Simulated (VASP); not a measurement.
# ScOF (P2_1/c) in VASP: single point with PBEsol

Aim: the single point of ScOF with PBEsol.

Everything below comes from runs of VASP 6.6.1. Logs are shortened: lines on timing, memory, paths and dates and some standing lists are left out, and cuts for length are marked.

### Step 1. Starting point

It takes space group P2_1/c (No. 14, monoclinic). Conventional cell: a = 5.154 Å, b = 5.125 Å, c = 5.214 Å, α = 90.00°, β = 99.99°, γ = 90.00°. Around Sc (site symmetry 1) lie 4 O at 2.06 to 2.12 Å and 3 F at 2.12 to 2.26 Å. O (site symmetry 1) is surrounded by 4 Sc at 2.06 to 2.12 Å. Around F (site symmetry 1) lie 3 Sc at 2.12 to 2.26 Å.

The cell comes from a database or a generator and needn't be the stable form of this composition.

### Step 2. Single point, PBEsol

The input, INCAR:

```
  PREC = Accurate
  ENCUT = 520
  EDIFF = 1E-7
  ISMEAR = 0
  SIGMA = 0.01
  LREAL = Auto
  LASPH = True
  NELM = 60
  ALGO = Normal
  ISIF = 2
  LWAVE = False
  LCHARG = True
  GGA = PS
  LELF = True
  LVHAR = True
  NBANDS = 222
```

The input, KPOINTS:

```
Automatic mesh
0
Gamma
  1 1 1
  0.25 0.25 0.25
```

The input, POSCAR:

```
ScOF
1.0
   -6.0533368700      5.1250234200      5.1412314600
    4.2549255900     -5.1250234200      5.1302857000
    6.0533368700      5.1250234200     -5.1412314600
Sc O F
16 16 16
Direct
    0.3799299948      0.4899363102      0.5817785854
    0.3799299948      0.9899363102      0.0817785854
    0.8799299948      0.4899363102      0.0817785854
    0.8799299948      0.9899363102      0.5817785854
    0.0918422752      0.2600636898      0.1399936846
    0.0918422752      0.7600636898      0.6399936846
    0.5918422752      0.2600636898      0.6399936846
    0.5918422752      0.7600636898      0.1399936846
    0.1200700052      0.0100636898      0.4182214146
    0.1200700052      0.5100636898      0.9182214146
    0.6200700052      0.0100636898      0.9182214146
    0.6200700052      0.5100636898      0.4182214146
    0.4081577248      0.2399363102      0.8600063154
    0.4081577248      0.7399363102      0.3600063154
    0.9081577248      0.2399363102      0.3600063154
    0.9081577248      0.7399363102      0.8600063154
    0.3790761161      0.2780914990      0.6451377949
    0.3790761161      0.7780914990      0.1451377949
    0.8790761161      0.2780914990      0.1451377949
    0.8790761161      0.7780914990      0.6451377949
    0.3670462959      0.4719085010      0.3509846171
    0.3670462959      0.9719085010      0.8509846171
    0.8670462959      0.4719085010      0.8509846171
    0.8670462959      0.9719085010      0.3509846171
    0.1209238839      0.2219085010      0.3548622051
    0.1209238839      0.7219085010      0.8548622051
    0.6209238839      0.2219085010      0.8548622051
    0.6209238839      0.7219085010      0.3548622051
    0.1329537041      0.0280914990      0.6490153829
    0.1329537041      0.5280914990      0.1490153829
    0.6329537041      0.0280914990      0.1490153829
    0.6329537041      0.5280914990      0.6490153829
    0.4925673585      0.3007772315      0.1349467819
    0.4925673585      0.8007772315      0.6349467819
    0.9925673585      0.3007772315      0.6349467819
    0.9925673585      0.8007772315      0.1349467819
    0.3341695504      0.4492227685      0.9417901270
    0.3341695504      0.9492227685      0.4417901270
    0.8341695504      0.4492227685      0.4417901270
    0.8341695504      0.9492227685      0.9417901270
    0.0074326415      0.1992227685      0.8650532181
    0.0074326415      0.6992227685      0.3650532181
    0.5074326415      0.1992227685      0.3650532181
    0.5074326415      0.6992227685      0.8650532181
    0.1658304496      0.0507772315      0.0582098730
    0.1658304496      0.5507772315      0.5582098730
    0.6658304496      0.0507772315      0.5582098730
    0.6658304496      0.5507772315      0.0582098730
```

Potentials or basis: VASP PAW PBE potentials, release 64 (Sc_sv, O, F).

Command:

```
cat potpaw_PBE.64/Sc_sv/POTCAR potpaw_PBE.64/O/POTCAR potpaw_PBE.64/F/POTCAR > POTCAR
mpirun -np 1 vasp_std > vasp.out
```

OUTCAR:

```text
PREC = Accurate
   ENCUT = 520
   EDIFF = 1E-7
   ISMEAR = 0
   LREAL = Auto
   LASPH = True
   NELM = 60
   ISIF = 2
   GGA = PS

 ion  position               nearest neighbor table
   1  0.380  0.490  0.582-  17 2.06  32 2.08  21 2.08  44 2.12  25 2.12  46 2.19  34 2.26   7 3.22
                             5 3.22  12 3.22   9 3.31
   2  0.380  0.990  0.082-  18 2.06  31 2.08  22 2.08  43 2.12  26 2.12  45 2.19  33 2.26   8 3.22
                             6 3.22  11 3.22  10 3.31
   3  0.880  0.490  0.082-  19 2.06  30 2.08  23 2.08  42 2.12  27 2.12  48 2.19  36 2.26   7 3.22
                             5 3.22  10 3.22  11 3.31
   4  0.880  0.990  0.582-  20 2.06  29 2.08  24 2.08  41 2.12  28 2.12  47 2.19  35 2.26   8 3.22
                             6 3.22   9 3.22  12 3.31
   5  0.092  0.260  0.140-  21 2.06  25 2.08  19 2.08  45 2.12  30 2.12  41 2.19  40 2.26   3 3.22
                             1 3.22  15 3.22  14 3.31
   6  0.092  0.760  0.640-  22 2.06  26 2.08  20 2.08  46 2.12  29 2.12  42 2.19  39 2.26   4 3.22
                             2 3.22  16 3.22  13 3.31
   7  0.592  0.260  0.640-  23 2.06  27 2.08  17 2.08  47 2.12  32 2.12  43 2.19  38 2.26   3 3.22
                             1 3.22  13 3.22  16 3.31
   8  0.592  0.760  0.140-  24 2.06  28 2.08  18 2.08  48 2.12  31 2.12  44 2.19  37 2.26   4 3.22
                             2 3.22  14 3.22  15 3.31
   9  0.120  0.010  0.418-  25 2.06  24 2.08  29 2.08  36 2.12  17 2.12  38 2.19  42 2.26  15 3.22
[... 33 lines left out ...]
  35  0.993  0.301  0.635-  10 2.12  15 2.19   4 2.26
  36  0.993  0.801  0.135-   9 2.12  16 2.19   3 2.26
  37  0.334  0.449  0.942-  13 2.12  10 2.19   8 2.26
  38  0.334  0.949  0.442-  14 2.12   9 2.19   7 2.26
[... 8 lines left out ...]
  47  0.666  0.051  0.558-   7 2.12   4 2.19  14 2.26
  48  0.666  0.551  0.058-   8 2.12   3 2.19  13 2.26

  LATTYP: Found a base centered monoclinic cell.
 ALAT       =    13.3302997926
 B/A-ratio  =     0.7689284562
 C/A-ratio  =     0.7732960572
 COS(beta)  =    -0.6375664015

  Lattice vectors:

 A1 = (  -4.2549255900,  -5.1250234200,  -5.1302857000)
 A2 = (  -4.2549255900,   5.1250234200,  -5.1302857000)
 A3 = (  10.3082624600,   0.0000000000,  -0.0109457600)

Analysis of symmetry for initial positions (statically):
=====================================================================
 Subroutine PRICEL returns following result:

  LATTYP: Found a simple monoclinic cell.
 ALAT       =     5.1541341357
 B/A-ratio  =     0.9943519678
 C/A-ratio  =     1.0115926208
 COS(beta)  =    -0.1735095163

  Lattice vectors:

 A1 = (   5.1541312300,   0.0000000000,  -0.0054728800)
 A2 = (   0.0000000000,   5.1250234200,   0.0000000000)
 A3 = (  -0.8992056400,   0.0000000000,   5.1357585800)

   4 primitive cells build up your supercell.

 Routine SETGRP: Setting up the symmetry group for a
 base centered monoclinic supercell.

 Subroutine GETGRP returns: Found  4 space group operations
 (whereof  2 operations were pure point group operations)
 out of a pool of  4 trial point group operations.

The static configuration has the point symmetry S_2 .
 The point group associated with its full space group is C_2h.

Analysis of symmetry for dynamics (positions and initial velocities):
=====================================================================
 Subroutine PRICEL returns following result:

  LATTYP: Found a simple monoclinic cell.
 ALAT       =     5.1541341357
 B/A-ratio  =     0.9943519678
 C/A-ratio  =     1.0115926208
 COS(beta)  =    -0.1735095163

  Lattice vectors:

 A1 = (   5.1541312300,   0.0000000000,  -0.0054728800)
 A2 = (   0.0000000000,   5.1250234200,   0.0000000000)
 A3 = (  -0.8992056400,   0.0000000000,   5.1357585800)

   4 primitive cells build up your supercell.

 Routine SETGRP: Setting up the symmetry group for a
 base centered monoclinic supercell.

 Subroutine GETGRP returns: Found  4 space group operations
 (whereof  2 operations were pure point group operations)
 out of a pool of  4 trial point group operations.

The dynamic configuration has the point symmetry S_2 .
 The point group associated with its full space group is C_2h.

 Subroutine INISYM returns: Found  4 space group operations
 (whereof  2 operations are pure point group operations),
 and found     4 'primitive' translations

----------------------------------------------------------------------------------------

                                     Primitive cell

[... 33 lines left out ...]
                 8          32
                 9          34
                10          37
                11          44
                12          46

----------------------------------------------------------------------------------------

 KPOINTS: Automatic mesh

Automatic generation of k-mesh.
 Grid dimensions read from file:
 generate k-points for:    1    1    1

 Generating k-lattice:

  Cartesian coordinates                     Fractional coordinates (reciprocal lattice)
     0.000103397  0.097560530  0.097374705     1.000000000  0.000000000 -0.000000000
     0.097130995  0.000000000  0.114362996    -0.000000000  1.000000000  0.000000000
     0.097027598  0.097560530  0.016988291    -0.000000000  0.000000000  1.000000000

  Length of vectors
     0.137840128  0.150044410  0.138639871

  Shift w.r.t. Gamma in fractional coordinates (k-lattice)
     0.250000000  0.250000000  0.250000000

 Subroutine IBZKPT returns following result:
 ===========================================

 Found      1 irreducible k-points:

 Following reciprocal coordinates:
            Coordinates               Weight
  0.250000  0.250000  0.250000      2.000000
   k-points           NKPTS =      1   k-points in BZ     NKDIM =      1   number of bands    NBANDS=    222
   number of dos      NEDOS =    301   number of ions     NIONS =     48
   total plane-waves  NPLWV = 313600
   dimension x,y,z NGX =    70 NGY =   64 NGZ =   70
   dimension x,y,z NGXF=   140 NGYF=  128 NGZF=  140
   ions per type =              16  16  16
   NGX,Y,Z   is equivalent  to a cutoff of  12.31, 12.65, 12.31 a.u.
   NGXF,Y,Z  is equivalent  to a cutoff of  24.62, 25.31, 24.62 a.u.
 SYSTEM =  unknown system
   PREC   = accura    normal or accurate (medium, high low for compatibility)
   ISTART =      0    job   : 0-new  1-cont  2-samecut
   ICHARG =      2    charge: 1-file 2-atom 10-const
   ISPIN  =      1    spin polarized calculation?
   LNONCOLLINEAR =      F non collinear calculations
   LSORBIT =      F    spin-orbit coupling
   LASPH  =      T    aspherical Exc in radial PAW
   ENCUT  =  520.0 eV  38.22 Ry    6.18 a.u.  17.57 15.63 17.57*2*pi/ulx,y,z
   NELM   =     60;   NELMIN=  2; NELMDL= -5     # of ELM steps
   EDIFF  = 0.1E-06   stopping-criterion for ELM
   LREAL  =      T    real-space projection
   EDIFFG = 0.1E-05   stopping-criterion for IOM
   NSW    =      0    number of steps for IOM
   IBRION =     -1    ionic relax: 0-MD 1-quasi-New 2-CG
   NFREE  =      0    steps in history (QN), initial steepest desc. (CG)
   ISIF   =      2    stress and relaxation
   ISYM   =      2    0-nonsym 1-usesym 2-fastsym
   POTIM  = 0.5000    time-step for ionic-motion
   TEBEG  =    0.0;   TEEND  =   0.0 temperature during run
   PSTRESS=    0.0 pullay stress
   NELECT =     384.0000    total number of electrons
   NUPDOWN=      -1.0000    fix difference up-down
   EMIN   =  10.00;   EMAX   =-10.00  energy-range for DOS
   EFERMI =   0.00;   METHOD = LEGACY
   ISMEAR =     0;   SIGMA  =   0.01  broadening in eV -4-tet -1-fermi 0-gaus
   EFERMI_NEDOS =   21; number of points for ismear=-14 and -15
   IALGO  =     38    algorithm
   IMIX   =      4    mixing-type and parameters
     AMIX     =   0.40;   BMIX     =  1.00
     AMIX_MAG =   1.60;   BMIX_MAG =  1.00
  volume/ion in A,a.u.               =      11.30        76.28
  Fermi-wavevector in a.u.,A,eV,Ry     =   1.458949  2.757014 28.960448  2.128533
  Thomas-Fermi vector in A             =   2.575574
   LORBIT       =      0    0 simple, 1 ext, 2 COOP (PROOUT), +10 PAW based schemes
   GGA     = PS    functional components
   LHFCALC =     F    Hartree Fock is set to
   AEXX    =    0.0000 exact exchange contribution
   IVDW    =     0    specifies the selected vdW correction
   LEPSILON=     F    determine dielectric tensor
   LRPA    =     F    only Hartree local field effects (RPA)
 non-spin polarized calculation
 Gauss-broadening in eV      SIGMA  =   0.01
  energy-cutoff  :      520.00
  volume of cell :      542.54
 maximum number of plane-waves:     14626
 NGX is ok and might be reduce to    70
   NGX = 35   NGY = 31   NGZ = 35

 number of electron     383.9999928 magnetization

 Free energy of the ion-electron system (eV)
  ---------------------------------------------------
  ext. energy  EPLUGINS =         0.00000000
  ---------------------------------------------------
  free energy    TOTEN  =      -403.17503185 eV

  energy without entropy =     -403.17503185  energy(sigma->0) =     -403.17503185

 E-fermi :   1.6581     XC(G=0): -11.0821

 val. band max:        1.5549569827   @ k =   0.2500   0.2500   0.2500
 cond. band min:       6.6401430246   @ k =   0.2500   0.2500   0.2500
 fundamental gap:      5.0851860419
 Fermi energy:         1.6581344116

 k-point     1 :       0.2500    0.2500    0.2500
  band No.  band energies     occupation
      1     -45.0014      2.00000
      2     -45.0014      2.00000
      3     -44.9978      2.00000
      4     -44.9978      2.00000
      5     -44.9716      2.00000
      6     -44.9716      2.00000
[... 196 lines left out ...]
    203       7.1638      0.00000
    204       7.1638      0.00000
 [bands above 204 left out]

------------------------ aborting loop because EDIFF is reached ----------------------------------------

  FORCE on cell =-STRESS in cart. coord.  units (eV):
  Direction    XX          YY          ZZ          XY          YZ          ZX
  --------------------------------------------------------------------------------------
  -------------------------------------------------------------------------------------
  Total        2.1704699      2.7338768      2.4341199     -0.0000000     -0.0000000      0.0342292
  in kB        6.4095741      8.0733607      7.1881540     -0.0000000     -0.0000000      0.1010815
  external PRESSURE =       7.2236963 kB  Pullay stress =       0.0000000 kB

 VOLUME and BASIS-vectors are now :
 -----------------------------------------------------------------------------
  energy-cutoff  :      520.00
  volume of cell :      542.54
      direct lattice vectors                 reciprocal lattice vectors
    -6.053336870  5.125023420  5.141231460     0.000103397  0.097560530  0.097374705
     4.254925590 -5.125023420  5.130285700     0.097130995  0.000000000  0.114362996
     6.053336870  5.125023420 -5.141231460     0.097027598  0.097560530  0.016988291

 POSITION                                       TOTAL-FORCE (eV/Angst)
 -----------------------------------------------------------------------------------
      3.30650      2.41784      1.47576         0.020775      0.000115     -0.004112
      2.40729     -2.70718      6.61152         0.020775      0.000115     -0.004112
     -2.74684      2.41784      6.61699         0.020775      0.000115     -0.004112
      2.40729      2.41784      6.61152         0.020775      0.000115     -0.004112
      1.39803     -0.14467      1.08664        -0.020775      0.000115      0.004112
      6.55216     -0.14467      1.08117        -0.020775      0.000115      0.004112
[... 40 lines left out ...]
     -0.43541      6.01300      0.81380        -0.025685      0.014407      0.006995
     -1.33462      0.88798      5.94956        -0.025685      0.014407      0.006995
 -----------------------------------------------------------------------------------
    total drift:                               -0.000000      0.000000     -0.000000

  FREE ENERGIE OF THE ION-ELECTRON SYSTEM (eV)
  ---------------------------------------------------
  free  energy   TOTEN  =      -403.1750318530 eV

  energy  without entropy=     -403.1750318530  energy(sigma->0) =     -403.17503185
```

Wall time 7 min (1 thread of Intel Xeon Platinum 8375C at 2.90GHz (Ice Lake), shared host); peak memory 0.68 GiB.

Results:

| Item | Value |
| --- | --- |
| Free energy | -403.1750 eV |
| Pressure | 0.7 GPa |
| Largest force | 0.030 eV/Å |
| Band gap on the k mesh | 5.09 eV |

Forces on the atoms (eV/Å):
```
Sc   0.021  0.000 -0.004
Sc   0.021  0.000 -0.004
Sc   0.021  0.000 -0.004
Sc   0.021  0.000 -0.004
Sc  -0.021  0.000  0.004
Sc  -0.021  0.000  0.004
Sc  -0.021  0.000  0.004
Sc  -0.021  0.000  0.004
Sc  -0.021  0.000  0.004
Sc  -0.021  0.000  0.004
Sc  -0.021  0.000  0.004
Sc  -0.021  0.000  0.004
Sc   0.021  0.000 -0.004
Sc   0.021  0.000 -0.004
Sc   0.021  0.000 -0.004
Sc   0.021  0.000 -0.004
O   -0.014  0.008 -0.013
O   -0.014  0.008 -0.013
O   -0.014  0.008 -0.013
O   -0.014  0.008 -0.013
O    0.014  0.008  0.013
O    0.014  0.008  0.013
O    0.014  0.008  0.013
O    0.014  0.008  0.013
O    0.014 -0.008  0.013
O    0.014 -0.008  0.013
O    0.014 -0.008  0.013
O    0.014 -0.008  0.013
O   -0.014 -0.008 -0.013
O   -0.014 -0.008 -0.013
O   -0.014 -0.008 -0.013
O   -0.014 -0.008 -0.013
F   -0.026 -0.014  0.007
F   -0.026 -0.014  0.007
F   -0.026 -0.014  0.007
F   -0.026 -0.014  0.007
F    0.026 -0.014 -0.007
F    0.026 -0.014 -0.007
F    0.026 -0.014 -0.007
F    0.026 -0.014 -0.007
F    0.026  0.014 -0.007
F    0.026  0.014 -0.007
F    0.026  0.014 -0.007
F    0.026  0.014 -0.007
F   -0.026  0.014  0.007
F   -0.026  0.014  0.007
F   -0.026  0.014  0.007
F   -0.026  0.014  0.007
```

Levels at points of the mesh, in eV from the valence-band top:
```csv
k point,band 189,band 190,band 191,band 192,band 193,band 194,band 195,band 196
"(0.25, 0.25, 0.25)",0.00,0.00,0.00,0.00,5.09,5.09,5.17,5.17
```

Caveat: the k mesh is coarse (spacing up to 0.94 Å⁻¹), so the values aren't converged; the PAW data sets were made with another functional, which shifts forces and pressure a little.
